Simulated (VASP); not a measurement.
Write the native input for VASP 6.6.1 that does the following.

```yaml
Task: single point
Functional: LDA
Potentials_or_basis: VASP PAW LDA potentials, release 64 (Ti_sv, Rh_pv)
Cutoff: 520 eV
k_mesh: 16 × 16 × 16
Occupations: gaussian, width 0.15 eV
Spin: no spin polarisation
Dipole_correction: no
Further_INCAR_settings: ALGO = Fast; EDIFF = 1e-06; NBANDS = 20
```

The structure of TiRh lies in POSCAR:

```
TiRh
1.0
    3.1152020000      0.0000000000      0.0000000000
    0.0000000000      3.1152020000      0.0000000000
    0.0000000000      0.0000000000      3.1152020000
Ti Rh
1 1
Direct
    0.5185333172      0.5185333172      0.5185333172
    0.0000000000      0.0000000000      0.0000000000
```

The cell comes from a database or a generator and needn't be the stable form of this composition.

The cell isn't the ideal one: all Ti atoms moved -0.100 Å, as atom 1 towards its neighbour atom 2 (Rh) at 2.698 Å.

These files were run (other wordings do the same):

INCAR

```
PREC = Accurate
ENCUT = 520
EDIFF = 1E-6
ISMEAR = 0
SIGMA = 0.15
LREAL = F
LASPH = T
NELM = 100
ALGO = Fast
ISIF = 2
LWAVE = F
LCHARG = T
GGA = CA
LELF = T
LVHAR = T
NBANDS = 20
```

KPOINTS

```
Automatic mesh
0
Gamma
  16 16 16
```

Potentials or basis: VASP PAW LDA potentials, release 64 (Ti_sv, Rh_pv).

The run is started by

```sh
$ cat potpaw_LDA.64/Ti_sv/POTCAR potpaw_LDA.64/Rh_pv/POTCAR > POTCAR
$ mpirun -np 1 vasp_std > vasp.out
```

It gave:

```
Pressure               : -12.2 GPa
Largest force          : 0.306 eV/Å
Band gap on the k mesh : none (metal or under the smearing width)
```

It took 2.1 min on 1 thread of Intel(R) Xeon(R) 6975P-C (Granite Rapids) (shared host), peak memory 0.34 GiB.
